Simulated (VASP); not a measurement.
# A single sheet of MgI2 in VASP, part 2 of 2

Aim: model a single sheet of MgI2 by a slab and find how far its highest filled level lies below the vacuum.

VASP 6.6.1; PBEsol; plane waves and PAW (I, Mg).

So far. Step 2 (Surface relaxation): The run ended after 5 ionic steps, 0.015 eV below its first step, once the forces on the free atoms met EDIFFG = -0.03.

## (3) Vacuum level and density of states

A static run writes the electrostatic potential without exchange and correlation (LVHAR), which is flat in the vacuum and gives the level to count from. The dipole correction cancels the field that unlike faces would set up across the vacuum.

INCAR

```
SYSTEM = MgI2
PREC = Normal
ENCUT = 300
EDIFF = 1E-06
NELM = 120
ISMEAR = 0
SIGMA = 0.05
LREAL = .FALSE.
ALGO = Fast
GGA = PS
NBANDS = 21
LORBIT = 11
LWAVE = .FALSE.
LCHARG = .TRUE.
IDIPOL = 3
LDIPOL = .TRUE.
DIPOL = 0.5 0.5 0.5
LVHAR = .TRUE.
LVACPOTAV = .TRUE.
LELF = .TRUE.
NEDOS = 1500
```

POSCAR

```
MgI2
1.0
    4.1400000000      0.0000000000      0.0000000000
   -2.0700000000      3.5853451720      0.0000000000
    0.0000000000      0.0000000000     18.4400000000
I Mg
2 1
Direct
    0.3333333330      0.6666666670      0.5902922217
    0.6666666670      0.3333333330      0.4097077783
    0.0000000000      0.0000000000      0.5000000000
```

KPOINTS

```
Automatic mesh
0
Gamma
9 9 1
0 0 0
```

KPOINTS_OPT

```
Line mode
14
Line-mode
Reciprocal
  0.00000000   0.00000000   0.00000000 GAMMA
  0.50000000   0.00000000   0.00000000 M

  0.50000000   0.00000000   0.00000000 M
  0.33333333   0.33333333   0.00000000 K

  0.33333333   0.33333333   0.00000000 K
  0.00000000   0.00000000   0.00000000 GAMMA
```

Potentials, in the order of the species: I and Mg (PBE family, release 64).

Started as:

```
$ mpirun -np 2 vasp_std
```

Log:

```text
[banner, memory and clock lines left out]
running    2 mpi-ranks, on    1 nodes
 distrk:  each k-point on    2 cores,    1 groups
 distr:  one band on    1 cores,    2 groups

 POSCAR found type information on POSCAR I Mg
 POSCAR found :  2 types and       3 ions
 [... a notice as in an earlier step ...]

 LDA part: xc-table for (Slater+PW92), standard interpolation
|                                                                             |
|           W    W    AA    RRRRR   N    N  II  N    N   GGGG   !!!           |
|           W    W   A  A   R    R  NN   N  II  NN   N  G    G  !!!           |
|           W    W  A    A  R    R  N N  N  II  N N  N  G       !!!           |
|           W WW W  AAAAAA  RRRRR   N  N N  II  N  N N  G  GGG   !            |
|           WW  WW  A    A  R   R   N   NN  II  N   NN  G    G                |
|           W    W  A    A  R    R  N    N  II  N    N   GGGG   !!!           |
|                                                                             |
|     The number of bands has been changed from the values supplied in        |
|     The orbitals not found in the WAVECAR file will be initialized with     |
|     random numbers, which is usually adequate. For correlated               |
|     calculations, however, you should redo the groundstate calculation.     |
|     I found NBANDS = 21. Now, NBANDS = 22.                                  |
|                                                                             |

 POSCAR, INCAR and KPOINTS ok, starting setup
 FFT: planning ... GRIDC
 FFT: planning ... GRID_SOFT
 FFT: planning ... GRID
 WAVECAR not read
 entering main loop
       N       E                     dE             d eps       ncg     rms          rms(c)
DAV:   1     0.754073520211E+02    0.75407E+02   -0.32966E+03   528   0.327E+02
DAV:   2     0.807365493815E+00   -0.74600E+02   -0.66911E+02   736   0.801E+01
DAV:   3    -0.825256379847E+01   -0.90599E+01   -0.89899E+01   690   0.307E+01
DAV:   4    -0.855814087537E+01   -0.30558E+00   -0.30552E+00   720   0.678E+00
DAV:   5    -0.856091862585E+01   -0.27778E-02   -0.27777E-02   718   0.702E-01    0.392E+00
RMM:   6    -0.843178046223E+01    0.12914E+00   -0.92318E-02   610   0.894E-01    0.255E+00
RMM:   7    -0.840428900741E+01    0.27491E-01   -0.13932E-01   673   0.115E+00    0.529E-01
RMM:   8    -0.839864603475E+01    0.56430E-02   -0.13272E-02   610   0.412E-01    0.146E-01
RMM:   9    -0.839864854518E+01   -0.25104E-05   -0.10477E-03   657   0.153E-01    0.552E-02
RMM:  10    -0.839862920994E+01    0.19335E-04   -0.19256E-04   703   0.629E-02    0.282E-02
RMM:  11    -0.839864151534E+01   -0.12305E-04   -0.40073E-05   731   0.286E-02    0.146E-02
RMM:  12    -0.839866016251E+01   -0.18647E-04   -0.98386E-06   726   0.129E-02    0.515E-03
RMM:  13    -0.839868512624E+01   -0.24964E-04   -0.66456E-06   730   0.833E-03    0.847E-03
RMM:  14    -0.839869994742E+01   -0.14821E-04   -0.13951E-06   669   0.438E-03    0.313E-03
RMM:  15    -0.839870718540E+01   -0.72380E-05   -0.62851E-07   656   0.275E-03    0.776E-04
RMM:  16    -0.839871431481E+01   -0.71294E-05   -0.97518E-08   647   0.139E-03    0.852E-04
RMM:  17    -0.839871930249E+01   -0.49877E-05   -0.62225E-08   637   0.100E-03    0.751E-04
RMM:  18    -0.839872159745E+01   -0.22950E-05   -0.13723E-08   564   0.650E-04    0.150E-04
RMM:  19    -0.839872278714E+01   -0.11897E-05   -0.24297E-08   571   0.694E-04    0.315E-04
RMM:  20    -0.839872292358E+01   -0.13643E-06   -0.13425E-09   512   0.543E-04
|                                                                             |
|           W    W    AA    RRRRR   N    N  II  N    N   GGGG   !!!           |
|           W    W   A  A   R    R  NN   N  II  NN   N  G    G  !!!           |
|           W    W  A    A  R    R  N N  N  II  N N  N  G       !!!           |
|           W WW W  AAAAAA  RRRRR   N  N N  II  N  N N  G  GGG   !            |
|           WW  WW  A    A  R   R   N   NN  II  N   NN  G    G                |
|           W    W  A    A  R    R  N    N  II  N    N   GGGG   !!!           |
|                                                                             |
|     Did not find any points to average over, which means that no vacuum     |
|     field-free region was found. Please increase the size of  your cell     |
|     in the dimension of the dipole correction to obtain accurate            |
|     workfunction values.                                                    |
|                                                                             |

   1 F= -.83987229E+01 E0= -.83987229E+01  d E =-.353784E-11
 Start KPOINTS_OPT (optional k-point list driver)
k-point batch [1-12\42]
       N       E                     dE             ncg
DAV:   1    -0.333471779139E+03   -0.19246E+04      528
DAV:   2    -0.122264475988E+04   -0.88917E+03      702
DAV:   3    -0.133510314630E+04   -0.11246E+03      690
DAV:   4    -0.133885078849E+04   -0.37476E+01      702
DAV:   5    -0.133886953874E+04   -0.18750E-01      722
DAV:   6    -0.133887025155E+04   -0.71282E-03      716
DAV:   7    -0.133887025674E+04   -0.51838E-05      740
DAV:   8    -0.133887025687E+04   -0.12649E-06      428
[...]
k-point batch [37-42\42]
       N       E                     dE             ncg
DAV:   1     0.156752824761E+04   -0.45885E+03      264
DAV:   2     0.112997505910E+04   -0.43755E+03      358
DAV:   3     0.107269667434E+04   -0.57278E+02      312
DAV:   4     0.107081914933E+04   -0.18775E+01      360
DAV:   5     0.107080797107E+04   -0.11178E-01      314
DAV:   6     0.107080750428E+04   -0.46679E-03      380
DAV:   7     0.107080750103E+04   -0.32538E-05      330
DAV:   8     0.107080750095E+04   -0.81415E-07      234
```

It took 21 s on 2 MPI ranks of AMD EPYC 7R43, shared host; peak memory 0.28 GiB.

OUTCAR, selected parts (step 3):

```text
The static configuration has the point symmetry D_3d.

 Found     12 irreducible k-points:

   k-points           NKPTS =     12   k-points in BZ     NKDIM =     12   number of bands    NBANDS=     22

   NELECT =      16.0000    total number of electrons

 E-fermi :  -2.9902

 k-point     1 :       0.0000    0.0000    0.0000
  band No.  band energies     occupation
    ...
      4      -3.8938      2.00000
      5      -3.4967      2.00000
      6      -3.4967      2.00000
      7      -3.2087      2.00000
      8      -3.2087      2.00000
      9       0.8436      0.00000
     10       1.6039      0.00000
     11       2.8464      0.00000
     12       2.9542      0.00000
     13       3.4809      0.00000
    ...

 k-point     2 :       0.1111    0.0000    0.0000
  band No.  band energies     occupation
    ...
      4      -4.1376      2.00000
      5      -3.7545      2.00000
      6      -3.6512      2.00000
      7      -3.6119      2.00000
      8      -3.2409      2.00000
      9       1.2707      0.00000
     10       2.0829      0.00000
     11       2.7652      0.00000
     12       2.9887      0.00000
     13       3.3715      0.00000
    ...

  Total       -0.1200101     -0.1200101     -0.0279669      0.0000000      0.0000000      0.0000000
  in kB       -0.7024838     -0.7024838     -0.1637055      0.0000000      0.0000000      0.0000000
  external PRESSURE =      -0.5228910 kB  Pullay stress =       0.0000000 kB

 POSITION                                       TOTAL-FORCE (eV/Angst)
 -----------------------------------------------------------------------------------
     -0.00000      2.39023     10.88499         0.000000      0.000000     -0.004769
      2.07000      1.19512      7.55501        -0.000000     -0.000000      0.004769
      0.00000      0.00000      9.22000        -0.000000      0.000000      0.000000
 -----------------------------------------------------------------------------------
    total drift:                               -0.000000     -0.000000     -0.000000

  FREE ENERGIE OF THE ION-ELECTRON SYSTEM (eV)
  ---------------------------------------------------
  free  energy   TOTEN  =        -8.3987229236 eV

  energy  without entropy=       -8.3987229236  energy(sigma->0) =       -8.39872292

 vacuum level on the upper side and lower side of the slab         3.199         3.199

 total charge
# of ion       s       p       d       tot
------------------------------------------
    1        1.504   2.815   0.012   4.331
    2        1.504   2.815   0.012   4.331
    3        0.139   0.114   0.028   0.282
--------------------------------------------------
tot          3.147   5.744   0.053   8.943

[... 7 parts as in an earlier step ...]

[... 6 further parts left out ...]
```

This step gave:

| Item | Value |
| --- | --- |
| electronic cycles | 20 |
| Fermi energy | -2.990 eV |
| least gap on mesh and path | 3.613 eV |
| least direct gap on mesh and path | 4.052 eV |
| vacuum levels | 3.199, 3.199 eV |
| ionisation potentials of the upper and lower face | 6.408, 6.408 eV |
| electron affinities of the upper and lower face | 2.795, 2.795 eV |

Electronic bands along the path, in eV, zero at the valence-band top; v1 is the highest filled band, c1 the lowest empty one:

| point | v4 | v3 | v2 | v1 | c1 | c2 | c3 | c4 |
| --- | --- | --- | --- | --- | --- | --- | --- | --- |
| Γ | -0.29 | -0.29 | 0.00 | 0.00 | 4.05 | 4.81 | 6.06 | 6.16 |
| 0.46 of the way | -1.22 | -0.77 | -0.55 | -0.18 | 4.60 | 5.48 | 6.12 | 6.59 |
| M | -1.41 | -1.20 | -0.73 | -0.47 | 3.61 | 5.39 | 5.58 | 6.57 |
| 0.46 of the way | -1.81 | -1.49 | -0.81 | -0.66 | 4.15 | 6.08 | 6.12 | 6.77 |
| K | -2.51 | -1.99 | -0.79 | -0.79 | 4.46 | 6.42 | 6.42 | 7.97 |
| 0.46 of the way | -1.78 | -0.90 | -0.84 | -0.44 | 4.78 | 5.97 | 6.29 | 6.79 |
| Γ | -0.29 | -0.29 | 0.00 | 0.00 | 4.05 | 4.81 | 6.06 | 6.16 |

Of the projections kept (I, Mg), the largest for each band there; the rest of the weight can lie on other orbitals:

| point | v4 | v3 | v2 | v1 | c1 | c2 | c3 | c4 |
| --- | --- | --- | --- | --- | --- | --- | --- | --- |
| Γ | I 0.99 | I 0.99 | I 0.98 | I 0.98 | I 0.63 | I 0.71 | I 0.69 | I 1.00 |
| M | I 0.97 | I 0.96 | I 0.99 | I 0.99 | Mg 0.54 | I 0.79 | I 0.84 | I 0.70 |
| K | I 0.96 | I 0.95 | I 0.99 | I 0.99 | I 0.54 | I 0.78 | I 0.78 | I 0.85 |
| Γ | I 0.99 | I 0.99 | I 0.98 | I 0.98 | I 0.63 | I 0.71 | I 0.69 | I 1.00 |

The density of states has structure finer than the step of the table below, so its rows give means over 1 eV, whole bins alone (the curve runs from -12.0 to 11.5 eV). Peaks (eV: height): total -11.1: 11.2, -0.5: 10.0, 6.6: 9.81, 8.4: 10.0; I s -11.1: 8.48; I p -2.9: 2.35, -1.6: 3.94, -1.0: 3.55, -0.5: 5.52; I d 6.6: 0.885, 7.4: 0.738, 8.9: 0.880, 10.1: 0.828; Mg s -3.3: 0.249, 4.2: 0.420, 4.4: 0.636, 4.6: 0.681.

Means over bins of 0.085 eV. Table of density of states by energy, zero at the valence-band top; means over each step; values in states/eV/cell:

| energy (eV) | total | I s | I p | I d | Mg s | Mg p |
| --- | --- | --- | --- | --- | --- | --- |
| -11 | 3.21 | 2.38 | 0.00407 | 7.7e-5 | 0.00253 | 0.00566 |
| -10 | 0 | 0 | 0 | 0 | 0 | 0 |
| -9 | 0 | 0 | 0 | 0 | 0 | 0 |
| -8 | 0 | 0 | 0 | 0 | 0 | 0 |
| -7 | 0 | 0 | 0 | 0 | 0 | 0 |
| -6 | 0 | 0 | 0 | 0 | 0 | 0 |
| -5 | 0 | 0 | 0 | 0 | 0 | 0 |
| -4 | 0.175 | 0.00136 | 0.0579 | 5.3e-4 | 0.0104 | 3.3e-5 |
| -3 | 2.99 | 0.0615 | 1.07 | 0.00736 | 0.109 | 0.0246 |
| -2 | 2.26 | 0.00803 | 0.994 | 0.00691 | 0.00509 | 0.0382 |
| -1 | 4.81 | 0.00984 | 2.50 | 0.00758 | 0.00557 | 0.0373 |
| 0 | 1.74 | 0.00160 | 0.991 | 0.00193 | 5.9e-4 | 0.00731 |
| 1 | 0 | 0 | 0 | 0 | 0 | 0 |
| 2 | 0 | 0 | 0 | 0 | 0 | 0 |
| 3 | 8.7e-4 | 1.4e-5 | 6.4e-5 | 5.5e-5 | 1.5e-4 | 1.3e-6 |
| 4 | 1.16 | 0.0260 | 0.140 | 0.0645 | 0.199 | 0.00383 |
| 5 | 1.37 | 0.0648 | 0.147 | 0.0736 | 0.142 | 0.0323 |
| 6 | 3.41 | 0.0903 | 0.176 | 0.250 | 0.0147 | 0.0961 |
| 7 | 5.31 | 0.0576 | 0.307 | 0.479 | 0.0112 | 0.298 |
| 8 | 4.36 | 0.0207 | 0.240 | 0.301 | 0.0125 | 0.0836 |
| 9 | 4.39 | 0.0215 | 0.264 | 0.326 | 0.0128 | 0.0465 |
| 10 | 5.19 | 0.0238 | 0.199 | 0.442 | 0.0207 | 0.0653 |
| 11 | 2.75 | 0.0117 | 0.0889 | 0.183 | 0.00792 | 0.0371 |

Zero at the Fermi level. Table of planar average of the electrostatic potential by height:

height (Å), planar average of the electrostatic potential (eV) and a bar from the least value:
```
      0.0        6.2 ##############################
      0.5        6.2 ##############################
      1.0        6.2 ##############################
      1.5        6.2 ##############################
      2.0        6.2 ##############################
      2.5        6.2 ##############################
      3.0        6.2 ##############################
      3.5        6.2 ##############################
      4.0        6.2 ##############################
      4.5        6.2 ##############################
      5.0        6.2 ##############################
      5.5        6.1 ##############################
      6.0        5.7 #############################
      6.5        3.9 ##########################
      7.0       -4.4 ############
      7.5      -11.1 
      8.0       -7.8 ######
      8.5       -1.0 ##################
      9.0       -1.3 #################
      9.5       -1.2 #################
     10.0       -1.4 #################
     10.5       -8.6 ####
     11.0      -10.8 #
     11.5       -3.1 ##############
     12.0        4.3 ###########################
     12.5        5.7 #############################
     13.0        6.1 ##############################
     13.5        6.2 ##############################
     14.0        6.2 ##############################
     14.5        6.2 ##############################
     15.0        6.2 ##############################
     15.5        6.2 ##############################
     16.0        6.2 ##############################
     16.5        6.2 ##############################
     17.0        6.2 ##############################
     17.5        6.2 ##############################
     18.0        6.2 ##############################
```

Density of states in the PAW spheres, an atom over height of the layer and energy from the Fermi level.

Ten even steps from '_' (0.00 states/eV) to '@' (2.22 states/eV), each cell a mean:
```
______
______
::__::
@@__@@
==__==
--__--
--__--
..__..
::__::
--__--
::__::
______
______
______
______
______
______
______
______
______
______
______
```
Columns: height of the layer (Å) from 7.6 to 10.9; rows upwards: energy from the Fermi level (eV) from -7.9 to 0.5.

Valence density in the ca plane at fractional y = 0.000, with atoms of Mg within 0.2 Å of it. It is the smooth field of the valence electrons, not physical close to the nuclei.

Ten even steps from '0' (0.00 e/Å³) to '9' (0.34 e/Å³), each cell a mean:
```
00000000000000000111100111100000000000000000
00000000000000001223211223210000000000000000
00000000000000012455322345531000000000000000
00000000000000024797422368863100000000000000
00000000000000025898422369973100000000000000
00000000000000013676422357752100000000000000
00000000000000002344322234321000000000000000
00000000000000000122211122110000000000000000
00000000000000000011100111100000000000000000
```
Columns run along c (18.4 Å), rows up along a (4.1 Å). Atoms in or near the plane, at fractional coordinates: Mg at (0.50, 0.00).

Electrostatic potential energy in the ca plane at fractional y = 0.000, with atoms of Mg within 0.2 Å of it. With pseudopotentials it is smooth inside the atoms' cores, unlike the true potential.

Ten even steps from '0' (-13 eV) to '9' (3 eV), each cell a mean:
```
99999999999999999985000037899999999999999999
99999999999999999886410257899999999999999999
99999999999999998877765677789999999999999999
99999999999999997656788876578999999999999999
99999999999999997556788875568999999999999999
99999999999999998667777776678999999999999999
99999999999999999887643567889999999999999999
99999999999999999986200047899999999999999999
99999999999999999985000027899999999999999999
```
Columns run along c (18.4 Å; values clipped at the 3rd and 97th percentile), rows up along a (4.1 Å). Atoms in or near the plane, at fractional coordinates: Mg at (0.50, 0.00).

ELF in the ca plane at fractional y = 0.000, with atoms of Mg within 0.2 Å of it. It is the smooth field of the valence electrons, not physical close to the nuclei.

Ten even steps from '0' (0.00) to '9' (0.83), each cell a mean:
```
00000000000000000011100011100000000000000000
00000000000000012345421355431000000000000000
00000001000000247888632578876310000000100000
00000000002002479999731589998631000000000000
00000000000002589999731589999741000000000000
00000100000001368999732589997521003001000000
00000000000000124677631467653200000000000000
00000000000000001123210133210000000000000000
00000000000000000001000011000000000000000000
```
Columns run along c (18.4 Å), rows up along a (4.1 Å). Atoms in or near the plane, at fractional coordinates: Mg at (0.50, 0.00).

The map of layer states is cut here 0.5 eV above the Fermi level, so it leaves out the states above that.

The vacuum level lies 6.41 eV above the highest filled level at the upper face; both faces agree, as the slab has next to no dipole.

The program found no field-free point at its default tolerance, but its printed level agrees with the flat part of the planar average.

## (4) Putting the energies together

This step: slab, PBEsol; plane waves and PAW (VASP 6.6.1).

No new run; the numbers come from the runs before.

This step gave:

* ionisation potential at the upper face: 6.408 eV

## (5) Outcome

| Item | Value |
| --- | --- |
| ionisation potential of the clean slab | 6.41 eV |

What this shows: The ionisation potential is 6.41 eV at both faces. The atom that ends on top (I) moved inwards by 0.06 Å, counted from the mean of all atoms. Semilocal band edges put the ionisation potential too low and the gap too small. Spin-orbit coupling is left out, which matters for the heavy elements here. The cell in the plane was kept as given and was not relaxed here. The slab has a gap, so the level below the vacuum is counted from the highest filled level.

[Lines on the potential files, build, host, timing and source positions are cut from VASP's logs without a mark.]

[Logs are printed without paths, hosts, clocks, repeated set-up lines and the standing remarks that a program may print on its own settings, such as how far it seeks lower states.]

[Hosts, paths, dates, database ids (printed as entryN), source tags and the programs' standing remarks are cut or masked in the printed files.]

[Runs that stopped without an error message from VASP are left out.]

[In band tables of VASP the shares of atoms and orbitals are scaled to a sum of 1 inside the atoms' spheres.]
